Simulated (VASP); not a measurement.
# YCu (Pm-3m) in VASP: single point with PBEsol

Aim: the single point of YCu with PBEsol.

Program: VASP 6.6.1. These are calculated values, not measurements. Logs are shortened: lines on timing, memory, paths and dates and some standing lists are left out, and cuts for length are marked.

## Step 1: The cell of the first run

The structure is cubic, space group Pm-3m (No. 221). The conventional cell has a = 3.458 Å, b = 3.458 Å, c = 3.458 Å, α = 90.00°, β = 90.00°, γ = 90.00°. Y (site symmetry m-3m) has 8 Cu at 2.99 Å and 6 Y at 3.46 Å within 3.9 Å. Cu (site symmetry m-3m) has 8 Y at 2.99 Å and 6 Cu at 3.46 Å within 3.9 Å.

## Step 2: Single point, PBEsol, collinear spin

POSCAR

```
YCu
1.0
    3.4581153900      0.0000000000      0.0000000000
    0.0000000000      3.4581153900      0.0000000000
    0.0000000000      0.0000000000      3.4581153900
Y Cu
1 1
Direct
    0.0000000000      0.0000000000      0.0000000000
    0.5000000000      0.5000000000      0.5000000000
```

INCAR.step1

```
PREC     = Accurate       # precision mode
ENCUT    = 520            # plane-wave cutoff, eV
EDIFF    = 1E-7           # SCF threshold, eV
ISMEAR   = -1             # smearing method
SIGMA    = 0.05           # smearing width, eV
LREAL    = F              # projectors in reciprocal space
LASPH    = T              # aspherical terms in the spheres
NELM     = 150            # most SCF steps
ALGO     = Normal         # electronic algorithm
ISIF     = 2              # what is computed and relaxed
LWAVE    = F              # write WAVECAR
LCHARG   = T              # write CHGCAR
ISPIN    = 2              # spin polarisation
MAGMOM   = 0.6 0.7        # initial moments
LMAXMIX  = 4              # l up to which the mixer works
GGA      = PS             # functional
NBANDS   = 22             # bands
```

KPOINTS.step1

```
Automatic mesh
0
Gamma
  11 11 11
```

INCAR.step2

```
PREC     = Accurate       # precision mode
ENCUT    = 520            # plane-wave cutoff, eV
EDIFF    = 1E-7           # SCF threshold, eV
ISMEAR   = -5             # smearing method
SIGMA    = 0.05           # smearing width, eV
LREAL    = F              # projectors in reciprocal space
LASPH    = T              # aspherical terms in the spheres
NELM     = 150            # most SCF steps
ALGO     = Normal         # electronic algorithm
ISIF     = 2              # what is computed and relaxed
LWAVE    = F              # write WAVECAR
LCHARG   = F              # write CHGCAR
ISPIN    = 2              # spin polarisation
MAGMOM   = 0.6 0.7        # initial moments
LORBIT   = 11             # projections on sites
LMAXMIX  = 4              # l up to which the mixer works
GGA      = PS             # functional
NBANDS   = 22             # bands
NEDOS    = 1001           # points of the DOS
ICHARG   = 11             # starting density
```

KPOINTS.step2

```
Automatic mesh
0
Gamma
  17 17 17
```

Potentials or basis: VASP PAW PBE potentials, release 64 (Y_sv, Cu).

Command:

```bash
cat potpaw_PBE.64/Y_sv/POTCAR potpaw_PBE.64/Cu/POTCAR > POTCAR
cp INCAR.step1 INCAR
cp KPOINTS.step1 KPOINTS
mpirun -np 1 vasp_std > vasp.out
cp INCAR.step2 INCAR
cp KPOINTS.step2 KPOINTS
mpirun -np 1 vasp_std > vasp.out
```

OUTCAR:

```text
PREC = Accurate
   ENCUT = 520
   EDIFF = 1E-7
   ISMEAR = -5
   LREAL = F
   LASPH = T
   NELM = 150
   ISIF = 2
   ISPIN = 2
   LORBIT = 11
   GGA = PS
   ICHARG = 11

 ion  position               nearest neighbor table
   1  0.000  0.000  0.000-   2 2.99   2 2.99   2 2.99   2 2.99   2 2.99   2 2.99   2 2.99   2 2.99

   2  0.500  0.500  0.500-   1 2.99   1 2.99   1 2.99   1 2.99   1 2.99   1 2.99   1 2.99   1 2.99

  LATTYP: Found a simple cubic cell.
 ALAT       =     3.4581153900

  Lattice vectors:

 A1 = (   3.4581153900,   0.0000000000,   0.0000000000)
 A2 = (   0.0000000000,   3.4581153900,   0.0000000000)
 A3 = (   0.0000000000,   0.0000000000,   3.4581153900)

Analysis of symmetry for initial positions (statically):
=====================================================================
 Subroutine PRICEL returns:
 Original cell was already a primitive cell.

 Routine SETGRP: Setting up the symmetry group for a
 simple cubic supercell.

 Subroutine GETGRP returns: Found 48 space group operations
 (whereof 48 operations were pure point group operations)
 out of a pool of 48 trial point group operations.

The static configuration has the point symmetry O_h .

Analysis of symmetry for dynamics (positions and initial velocities):
=====================================================================
 Subroutine PRICEL returns:
 Original cell was already a primitive cell.

 Routine SETGRP: Setting up the symmetry group for a
 simple cubic supercell.

 Subroutine GETGRP returns: Found 48 space group operations
 (whereof 48 operations were pure point group operations)
 out of a pool of 48 trial point group operations.

The dynamic configuration has the point symmetry O_h .

Analysis of structural, dynamic, and magnetic symmetry:
=====================================================================
 Subroutine PRICEL returns:
 Original cell was already a primitive cell.

 Routine SETGRP: Setting up the symmetry group for a
 simple cubic supercell.

 Subroutine GETGRP returns: Found 48 space group operations
 (whereof 48 operations were pure point group operations)
 out of a pool of 48 trial point group operations.

The overall configuration has the point symmetry O_h .

 Subroutine INISYM returns: Found 48 space group operations
 (whereof 48 operations are pure point group operations),
 and found     1 'primitive' translations

[... 112 lines left out ...]
   EFERMI_NEDOS =   21; number of points for ismear=-14 and -15
   IALGO  =     38    algorithm
   IMIX   =      4    mixing-type and parameters
     AMIX     =   0.40;   BMIX     =  1.00
     AMIX_MAG =   1.60;   BMIX_MAG =  1.00
  volume/ion in A,a.u.               =      20.68       139.54
  Fermi-wavevector in a.u.,A,eV,Ry     =   1.326507  2.506735 23.941098  1.759621
  Thomas-Fermi vector in A             =   2.455889
   LORBIT       =     11    0 simple, 1 ext, 2 COOP (PROOUT), +10 PAW based schemes
   GGA     = PS    functional components
   LHFCALC =     F    Hartree Fock is set to
   AEXX    =    0.0000 exact exchange contribution
   IVDW    =     0    specifies the selected vdW correction
   LEPSILON=     F    determine dielectric tensor
   LRPA    =     F    only Hartree local field effects (RPA)
 spin polarized calculation
 Fermi weights with tetrahedron method with Bloechl corrections
  energy-cutoff  :      520.00
  volume of cell :       41.35
 maximum number of plane-waves:      1141
 NGX is ok and might be reduce to    28

 number of electron      22.0000018 magnetization      -0.0000056

 Free energy of the ion-electron system (eV)
  ---------------------------------------------------
  ext. energy  EPLUGINS =         0.00000000
  ---------------------------------------------------
  free energy    TOTEN  =       -11.57176708 eV

  energy without entropy =      -11.57176708  energy(sigma->0) =      -11.57176708

 E-fermi :   4.6358     XC(G=0): -10.8494

 val. band max:        4.6647240095   @ k =   0.2941   0.2941   0.1765
 cond. band min:       4.6292732476   @ k =   0.2941   0.2941   0.2941
 fundamental gap:     -0.0354507619
 Fermi energy:         4.6357806883

 spin component 1

 k-point     1 :       0.0000    0.0000    0.0000
  band No.  band energies     occupation
      1     -37.9296      1.00000
      2     -17.7522      1.00000
      3     -17.7522      1.00000
      4     -17.7522      1.00000
      5      -1.8895      1.00000
      6       1.0226      1.00000
[... 589 lines left out ...]
     21      17.5311      0.00000
     22      18.0113      0.00000

 [... further k-points ...]

 spin component 2

 k-point     1 :       0.0000    0.0000    0.0000
  band No.  band energies     occupation
      1     -37.9296      1.00000
      2     -17.7522      1.00000
      3     -17.7522      1.00000
      4     -17.7522      1.00000
      5      -1.8895      1.00000
      6       1.0226      1.00000
[... 589 lines left out ...]
     21      17.5311      0.00000
     22      18.0113      0.00000

 [... further k-points ...]
[... 5 lines left out ...]
  --------------------------------------------------------------------------------------
  -------------------------------------------------------------------------------------
  Total       -0.5023402     -0.5023402     -0.5023402     -0.0000000     -0.0000000     -0.0000000
  in kB      -19.4621152    -19.4621152    -19.4621152     -0.0000000     -0.0000000     -0.0000000
  external PRESSURE =     -19.4621152 kB  Pullay stress =       0.0000000 kB

 VOLUME and BASIS-vectors are now :
 -----------------------------------------------------------------------------
  energy-cutoff  :      520.00
  volume of cell :       41.35
      direct lattice vectors                 reciprocal lattice vectors
     3.458115390  0.000000000  0.000000000     0.289174850  0.000000000  0.000000000
     0.000000000  3.458115390  0.000000000     0.000000000  0.289174850  0.000000000
     0.000000000  0.000000000  3.458115390     0.000000000  0.000000000  0.289174850

 POSITION                                       TOTAL-FORCE (eV/Angst)
 -----------------------------------------------------------------------------------
      0.00000      0.00000      0.00000         0.000000      0.000000      0.000000
      1.72906      1.72906      1.72906         0.000000      0.000000      0.000000
 -----------------------------------------------------------------------------------
    total drift:                                0.000000      0.000000      0.000000

  FREE ENERGIE OF THE ION-ELECTRON SYSTEM (eV)
  ---------------------------------------------------
  free  energy   TOTEN  =       -11.5717670843 eV

  energy  without entropy=      -11.5717670843  energy(sigma->0) =      -11.57176708

 total charge

# of ion       s       p       d       f       tot
--------------------------------------------------
    1        2.268   6.324   0.948   0.027   9.567
    2        0.537   0.295   9.114   0.000   9.946
--------------------------------------------------
tot          2.805   6.619  10.062   0.027  19.512

 magnetization (x)

# of ion       s       p       d       f       tot
--------------------------------------------------
    1       -0.000   0.000   0.000   0.000   0.000
    2        0.000  -0.000  -0.000   0.000  -0.000
--------------------------------------------------
tot         -0.000   0.000   0.000   0.000  -0.000
```

Run time: 2.3 min. Hardware: 1 thread of Intel Xeon 6975P-C (Granite Rapids), shared host; peak memory 0.37 GiB.

What came out:

```yaml
Net_moment: 0.00 μB per cell
Valence_electrons_inside_the_program's_atomic_spheres: Y 9.57; Cu 9.95
```

Caveat: the PAW data sets were made with another functional, which shifts forces and pressure a little; tetrahedron occupations give inexact forces and stress in metals.
